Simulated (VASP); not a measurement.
# Ga2CoS4 (I-4) in VASP: a series of runs

One crystal, Ga2CoS4, is run at these levels: PBE; tasks: relaxation of cell and atoms, single point.

All numbers are computed with VASP 6.6.1; they aren't measurements. Logs are shortened: lines on timing, memory, paths and dates and some standing lists are left out, and cuts for length are marked.

**1. Starting point**

The structure is tetragonal, space group I-4 (No. 82). The conventional cell has a = 5.292 Å, b = 5.292 Å, c = 10.514 Å, α = 90.00°, β = 90.00°, γ = 90.00°. Around Ga (site symmetry -4) lie 4 S at 2.31 Å. Around Ga (site symmetry -4) lie 4 S at 2.32 Å. Co (site symmetry -4) has 4 S at 2.27 Å as nearest neighbours. S (site symmetry 1) has 1 Co at 2.27 Å and 2 Ga at 2.31 to 2.32 Å as nearest neighbours.

The cell comes from a database or a generator and needn't be the stable form of this composition.

**2. Relaxation of cell and atoms, PBE, collinear spin, ferromagnetic start, target pressure 5 GPa, at which the enthalpy is minimised**

The input, INCAR:

```
ALGO = Normal ; EDIFF = 1E-6
EDIFFG = -0.01 ; ENCUT = 600
GGA = PE ; IBRION = 2
ISIF = 3 ; ISMEAR = -1
ISPIN = 2 ; LASPH = True
LCHARG = False ; LMAXMIX = 4
LORBIT = 11 ; LREAL = False
LWAVE = False ; MAGMOM = 0 0 2 0 0 0 0
NELM = 150 ; NSW = 40
PREC = Accurate ; PSTRESS = 50
SIGMA = 0.05
```

The input, KPOINTS:

```
k-points
0
Gamma
  5 5 5
```

The input, POSCAR:

```
Ga2CoS4
1.0
   -2.6459940000      2.6459940000      5.2568550000
    2.6459940000     -2.6459940000      5.2568550000
    2.6459940000      2.6459940000     -5.2568550000
Ga Co S
2 1 4
Direct
    0.2500000000      0.7500000000      0.5000000000
    0.5000000000      0.5000000000      0.0000000000
    0.0000000000      0.0000000000      0.0000000000
    0.6328080000      0.1251310000      0.0114710000
    0.3786630000      0.3671920000      0.4923230000
    0.8748690000      0.8863400000      0.5076770000
    0.1136600000      0.6213370000      0.9885290000
```

Potentials or basis: VASP PAW PBE potentials, release 64 (Ga_d, Co, S).

Launch:

```console
cat potpaw_PBE.64/Ga_d/POTCAR potpaw_PBE.64/Co/POTCAR potpaw_PBE.64/S/POTCAR > POTCAR
mpirun -np 1 vasp_std > vasp.out
```

OUTCAR:

```text
EDIFF = 1E-6
   EDIFFG = -0.01
   ENCUT = 600
   GGA = PE
   IBRION = 2
   ISIF = 3
   ISMEAR = -1
   ISPIN = 2
   LASPH = True
   LORBIT = 11
   LREAL = False
   NELM = 150
   NSW = 40
   PREC = Accurate
   PSTRESS = 50

 ion  position               nearest neighbor table
   1  0.250  0.750  0.500-   5 2.31   4 2.31   7 2.31   6 2.31
   2  0.500  0.500  0.000-   4 2.32   7 2.32   6 2.32   5 2.32
   3  0.000  0.000  0.000-   6 2.27   5 2.27   4 2.27   7 2.27
   4  0.633  0.125  0.011-   3 2.27   1 2.31   2 2.32
   5  0.379  0.367  0.492-   3 2.27   1 2.31   2 2.32
   6  0.875  0.886  0.508-   3 2.27   1 2.31   2 2.32
   7  0.114  0.621  0.989-   3 2.27   1 2.31   2 2.32

  LATTYP: Found a body centered tetragonal cell.
 ALAT       =     5.2919880000
 C/A-ratio  =     1.9867221921

  Lattice vectors:

 A1 = (  -2.6459940000,   2.6459940000,   5.2568550000)
 A2 = (   2.6459940000,  -2.6459940000,   5.2568550000)
 A3 = (   2.6459940000,   2.6459940000,  -5.2568550000)

Analysis of symmetry for initial positions (statically):
=====================================================================
 Subroutine PRICEL returns:
 Original cell was already a primitive cell.

 Routine SETGRP: Setting up the symmetry group for a
 body centered tetragonal supercell.

 Subroutine GETGRP returns: Found  4 space group operations
 (whereof  4 operations were pure point group operations)
 out of a pool of 16 trial point group operations.

The static configuration has the point symmetry S_4 .

Analysis of symmetry for dynamics (positions and initial velocities):
=====================================================================
 Subroutine PRICEL returns:
 Original cell was already a primitive cell.

 Routine SETGRP: Setting up the symmetry group for a
 body centered tetragonal supercell.

 Subroutine GETGRP returns: Found  4 space group operations
 (whereof  4 operations were pure point group operations)
 out of a pool of 16 trial point group operations.

The dynamic configuration has the point symmetry S_4 .

Analysis of structural, dynamic, and magnetic symmetry:
=====================================================================
 Subroutine PRICEL returns:
 Original cell was already a primitive cell.

 Routine SETGRP: Setting up the symmetry group for a
 body centered tetragonal supercell.

 Subroutine GETGRP returns: Found  4 space group operations
 (whereof  4 operations were pure point group operations)
 out of a pool of 16 trial point group operations.

The overall configuration has the point symmetry S_4 .

 Subroutine INISYM returns: Found  4 space group operations
 (whereof  4 operations are pure point group operations),
 and found     1 'primitive' translations

----------------------------------------------------------------------------------------

                                     Primitive cell

  volume of cell :     147.2189

  direct lattice vectors                    reciprocal lattice vectors
    -2.645994000  2.645994000  5.256855000     0.000000000  0.188964903  0.095113904
     2.645994000 -2.645994000  5.256855000     0.188964903  0.000000000  0.095113904
     2.645994000  2.645994000 -5.256855000     0.188964903  0.188964903  0.000000000

  length of vectors
     6.452681070  6.452681070  6.452681070     0.211552332  0.211552332  0.267236729

  position of ions in fractional coordinates (direct lattice)
     0.250000000  0.750000000  0.500000000
     0.500000000  0.500000000  0.000000000
     0.000000000  0.000000000  0.000000000
     0.632808000  0.125131000  0.011471000
     0.378663000  0.367192000  0.492323000
     0.874869000  0.886340000  0.507677000
     0.113660000  0.621337000  0.988529000

  ion indices of the primitive-cell ions
   primitive index   ion index
                 1           1
                 2           2
                 3           3
                 4           4
                 5           5
                 6           6
                 7           7

----------------------------------------------------------------------------------------

 KPOINTS: k-points

Automatic generation of k-mesh.
 Grid dimensions read from file:
 generate k-points for:    5    5    5

 Generating k-lattice:

  Cartesian coordinates                     Fractional coordinates (reciprocal lattice)
     0.000000000  0.037792981  0.019022781     0.200000000  0.000000000  0.000000000
     0.037792981  0.000000000  0.019022781     0.000000000  0.200000000  0.000000000
     0.037792981  0.037792981  0.000000000     0.000000000  0.000000000  0.200000000

  Length of vectors
     0.042310466  0.042310466  0.053447346

  Shift w.r.t. Gamma in fractional coordinates (k-lattice)
     0.000000000  0.000000000  0.000000000

 Subroutine IBZKPT returns following result:
 ===========================================

 Found     21 irreducible k-points:

 Following reciprocal coordinates:
            Coordinates               Weight
  0.000000  0.000000  0.000000      1.000000
  0.200000  0.000000  0.000000      8.000000
  0.400000  0.000000 -0.000000      8.000000
  0.200000  0.200000  0.000000      8.000000
  0.400000  0.200000 -0.000000      8.000000
 -0.400000 -0.200000 -0.400000      8.000000
[... 13 lines left out ...]
 -0.400000  0.400000  0.400000      4.000000
 -0.400000 -0.400000  0.400000      2.000000
   k-points           NKPTS =     21   k-points in BZ     NKDIM =     21   number of bands    NBANDS=     36
   number of dos      NEDOS =    301   number of ions     NIONS =      7
   total plane-waves  NPLWV = 157464
   dimension x,y,z NGX =    54 NGY =   54 NGZ =   54
   dimension x,y,z NGXF=   108 NGYF=  108 NGZF=  108
   ions per type =               2   1   4
   NGX,Y,Z   is equivalent  to a cutoff of  13.91, 13.91, 13.91 a.u.
   NGXF,Y,Z  is equivalent  to a cutoff of  27.82, 27.82, 27.82 a.u.
 SYSTEM =  unknown system
   PREC   = accura    normal or accurate (medium, high low for compatibility)
   ISTART =      0    job   : 0-new  1-cont  2-samecut
   ICHARG =      2    charge: 1-file 2-atom 10-const
   ISPIN  =      2    spin polarized calculation?
   LNONCOLLINEAR =      F non collinear calculations
   LSORBIT =      F    spin-orbit coupling
   LASPH  =      T    aspherical Exc in radial PAW
   ENCUT  =  600.0 eV  44.10 Ry    6.64 a.u.  12.89 12.89 12.89*2*pi/ulx,y,z
   NELM   =    150;   NELMIN=  2; NELMDL= -5     # of ELM steps
   EDIFF  = 0.1E-05   stopping-criterion for ELM
   LREAL  =      F    real-space projection
   EDIFFG = -.1E-01   stopping-criterion for IOM
   NSW    =     40    number of steps for IOM
   IBRION =      2    ionic relax: 0-MD 1-quasi-New 2-CG
   NFREE  =      1    steps in history (QN), initial steepest desc. (CG)
   ISIF   =      3    stress and relaxation
   ISYM   =      2    0-nonsym 1-usesym 2-fastsym
   POTIM  = 0.5000    time-step for ionic-motion
   TEBEG  =    0.0;   TEEND  =   0.0 temperature during run
   PSTRESS=   50.0 pullay stress
   NELECT =      59.0000    total number of electrons
   NUPDOWN=      -1.0000    fix difference up-down
   EMIN   =  10.00;   EMAX   =-10.00  energy-range for DOS
   EFERMI =   0.00;   METHOD = LEGACY
   ISMEAR =    -1;   SIGMA  =   0.05  broadening in eV -4-tet -1-fermi 0-gaus
   EFERMI_NEDOS =   21; number of points for ismear=-14 and -15
   IALGO  =     38    algorithm
   IMIX   =      4    mixing-type and parameters
     AMIX     =   0.40;   BMIX     =  1.00
     AMIX_MAG =   1.60;   BMIX_MAG =  1.00
  volume/ion in A,a.u.               =      21.03       141.93
  Fermi-wavevector in a.u.,A,eV,Ry     =   1.206992  2.280884 19.821360  1.456829
  Thomas-Fermi vector in A             =   2.342643
   LORBIT       =     11    0 simple, 1 ext, 2 COOP (PROOUT), +10 PAW based schemes
   GGA     = PE    functional components
   LHFCALC =     F    Hartree Fock is set to
   AEXX    =    0.0000 exact exchange contribution
   IVDW    =     0    specifies the selected vdW correction
   LEPSILON=     F    determine dielectric tensor
   LRPA    =     F    only Hartree local field effects (RPA)
 conjugate gradient relaxation of ions
 spin polarized calculation
  energy-cutoff  :      600.00
  volume of cell :      147.22
 maximum number of plane-waves:      4945
 NGX is ok and might be reduce to    54
   NGX = 25   NGY = 25   NGZ = 25

--------------------------------------- Ionic step        1  -------------------------------------------

 number of electron      58.9999999 magnetization       2.9997955

 Free energy of the ion-electron system (eV)
  ---------------------------------------------------
  ext. energy  EPLUGINS =         0.00000000
  ---------------------------------------------------
  free energy    TOTEN  =       -33.07870518 eV

  energy without entropy =      -33.07848812  energy(sigma->0) =      -33.07859665

 E-fermi :   4.0378     XC(G=0):  -9.4699

 val. band max:        3.7505387471   @ k =  -0.4000   0.4000   0.0000
 cond. band min:       4.3735972197   @ k =  -0.2000   0.4000   0.2000
 fundamental gap:      0.6230584726
 Fermi energy:         4.0377538940

 spin component 1

 k-point     1 :       0.0000    0.0000    0.0000
  band No.  band energies     occupation
      1     -11.1666      1.00000
      2     -11.1666      1.00000
      3     -11.1619      1.00000
      4     -10.9792      1.00000
      5     -10.9596      1.00000
      6     -10.9596      1.00000
[... 808 lines left out ...]
     35       6.8326      0.00000
     36       7.5037      0.00000
 Fermi energy:         4.0377538940

 spin component 2

 k-point     1 :       0.0000    0.0000    0.0000
  band No.  band energies     occupation
      1     -11.1468      1.00000
      2     -11.1468      1.00000
      3     -11.1442      1.00000
      4     -10.9724      1.00000
      5     -10.9515      1.00000
      6     -10.9515      1.00000
[... 928 lines left out ...]
  FREE ENERGIE OF THE ION-ELECTRON SYSTEM (eV)
  ---------------------------------------------------
  free  energy   TOTEN  =       -32.9465146392 eV

  energy  without entropy=      -32.9461697135  energy(sigma->0) =      -32.94634218

  enthalpy is  TOTEN    =       -28.6260222931 eV   P V=        4.3204923461

[... ionic steps 4 to 7 ...]

--------------------------------------- Ionic step        8  -------------------------------------------

 number of electron      59.0000003 magnetization       2.9994103

------------------------ aborting loop because EDIFF is reached ----------------------------------------

  FORCE on cell =-STRESS in cart. coord.  units (eV):
  Direction    XX          YY          ZZ          XY          YZ          ZX
  --------------------------------------------------------------------------------------
  -------------------------------------------------------------------------------------
  Total        4.0638581      4.0638581      4.1276148     -0.0000030      0.0000000      0.0000000
  in kB       48.5386988     48.5386988     49.3002084     -0.0000359      0.0000000      0.0000000
  external PRESSURE =      -1.2074647 kB  Pullay stress =      50.0000000 kB
[... 71 lines left out ...]
  enthalpy is  TOTEN    =       -28.7018642330 eV   P V=        4.1712866191

--------------------------------------- Ionic step       10  -------------------------------------------

 number of electron      59.0000002 magnetization       2.9993911

 Free energy of the ion-electron system (eV)
  ---------------------------------------------------
  ext. energy  EPLUGINS =         0.00000000
  ---------------------------------------------------
  free energy    TOTEN  =       -32.88242835 eV

  energy without entropy =      -32.88205995  energy(sigma->0) =      -32.88224415

 E-fermi :   5.0249     XC(G=0):  -9.9698

 val. band max:        4.8061481911   @ k =   0.0000   0.0000   0.0000
 cond. band min:       5.3143822968   @ k =  -0.2000   0.4000   0.2000
 fundamental gap:      0.5082341057
 Fermi energy:         5.0249185679

 spin component 1

 k-point     1 :       0.0000    0.0000    0.0000
  band No.  band energies     occupation
      1     -10.2816      1.00000
      2     -10.2797      1.00000
      3     -10.2797      1.00000
      4     -10.0582      1.00000
      5     -10.0350      1.00000
      6     -10.0350      1.00000
[... 808 lines left out ...]
     35       7.6783      0.00000
     36       8.4921      0.00000
 Fermi energy:         5.0249185679

 spin component 2

 k-point     1 :       0.0000    0.0000    0.0000
  band No.  band energies     occupation
      1     -10.2583      1.00000
      2     -10.2545      1.00000
      3     -10.2545      1.00000
      4     -10.0494      1.00000
      5     -10.0249      1.00000
      6     -10.0249      1.00000
[... 842 lines left out ...]
  FREE ENERGIE OF THE ION-ELECTRON SYSTEM (eV)
  ---------------------------------------------------
  free  energy   TOTEN  =       -32.8824283479 eV

  energy  without entropy=      -32.8820599520  energy(sigma->0) =      -32.88224415

  enthalpy is  TOTEN    =       -28.7021502899 eV   P V=        4.1802780580

 reached required accuracy - stopping structural energy minimisation

 total charge

# of ion       s       p       d       tot
------------------------------------------
    1        0.838   0.803  10.065  11.706
    2        0.837   0.800  10.064  11.700
    3        0.420   0.484   7.232   8.136
    4        1.341   2.398   0.000   3.739
    5        1.341   2.398   0.000   3.739
    6        1.341   2.398   0.000   3.739
    7        1.341   2.398   0.000   3.739
--------------------------------------------------
tot          7.460  11.678  27.361  46.499

 magnetization (x)

# of ion       s       p       d       tot
------------------------------------------
    1        0.001   0.008   0.010   0.019
    2        0.005   0.014   0.011   0.030
    3        0.013   0.070   2.067   2.149
    4        0.008   0.089   0.000   0.097
    5        0.008   0.089   0.000   0.097
    6        0.008   0.089   0.000   0.097
    7        0.008   0.089   0.000   0.097
--------------------------------------------------
tot          0.048   0.448   2.088   2.585
```

Wall time 42 min (1 thread of Intel Xeon Platinum 8559C (Emerald Rapids), shared host); peak memory 0.66 GiB.

Results:

* Free energy: -32.8824 eV
* Relaxed volume: 19.14 Å³/atom
* Relaxed cell: a = 6.253 Å, b = 6.253 Å, c = 6.253 Å, α = 131.59°, β = 131.59°, γ = 70.88°
* Space group after relaxing (to 0.05 Å): I-4 (No. 82)
* Energy change on relaxing (the enthalpy is what falls): +28.0 meV/atom
* Ionic steps: 10
* Pressure after relaxing: 5.0 GPa
* Largest force after relaxing: 0.009 eV/Å
* Band gap on the k mesh: 0.51 eV, indirect (least direct gap 0.69 eV)
* Net moment: 3.00 μB per cell
* Site moments: Ga +0.02, +0.03; Co +2.15; S +0.10 μB
* Valence electrons inside the program's atomic spheres: Ga 11.71, 11.70; Co 8.14; S 3.74

Forces in eV/Å, atoms in the order of the input:
```
Ga   0.000  0.000  0.000
Ga   0.000  0.000  0.000
Co   0.000  0.000  0.000
S    0.001 -0.004  0.008
S    0.004  0.001 -0.008
S   -0.004 -0.001 -0.008
S   -0.001  0.004  0.008
```

Step by step:
```
step  energy change (eV)  largest force (eV/Å)  pressure (GPa)  volume (Å³)
   1              0.0000                0.0118            0.11       147.22
   2              0.3159                0.6335            8.18       133.95
   3              0.1322                0.3952            5.02       138.44
   4              0.1332                0.3236            5.02       137.60
   5              0.1678                0.1432            5.03       135.08
   6              0.1942                0.1379            5.06       134.13
   7              0.1905                0.0248            4.89       134.14
   8              0.1905                0.0246            4.88       134.14
   9              0.2056                0.0181            5.30       133.66
  10              0.1963                0.0091            5.03       133.95
```

Final structure:
```
CELL_PARAMETERS angstrom
-2.56388 2.56388 5.09437
2.56388 -2.56388 5.09437
2.56388 2.56388 -5.09437
ATOMIC_POSITIONS crystal
Ga 0.25000 0.75000 0.50000
Ga 0.50000 0.50000 0.00000
Co 0.00000 0.00000 0.00000
S 0.63999 0.13107 0.03410
S 0.39411 0.36001 0.49108
S 0.86893 0.90303 0.50892
S 0.09697 0.60589 0.96590
```

Levels at points of the mesh, in eV from the valence-band top:
Spin up:
| k point | band 27 | band 28 | band 29 | band 30 | band 31 | band 32 | band 33 | band 34 | band 35 | band 36 |
| --- | --- | --- | --- | --- | --- | --- | --- | --- | --- | --- |
| (0.00, 0.00, 0.00) | -2.09 | -1.36 | -0.17 | 0.00 | 0.00 | 2.09 | 2.80 | 3.00 | 4.92 | 4.92 |
Spin down:
```
           k point  band 24  band 25  band 26  band 27  band 28  band 29  band 30  band 31  band 32  band 33
(0.00, 0.00, 0.00)    -1.76    -1.58    -1.58    -1.00    -0.27     0.83     1.29     1.29     2.25     3.23
```

Caveat: the cell is relaxed towards a set pressure, so the enthalpy falls and the energy may rise; an odd mesh through Γ misses points on the zone boundary, where band edges often lie; a cell with one magnetic atom can't hold antiferromagnetic order, which such compounds often take.

(Continued in part 2 of 2.)
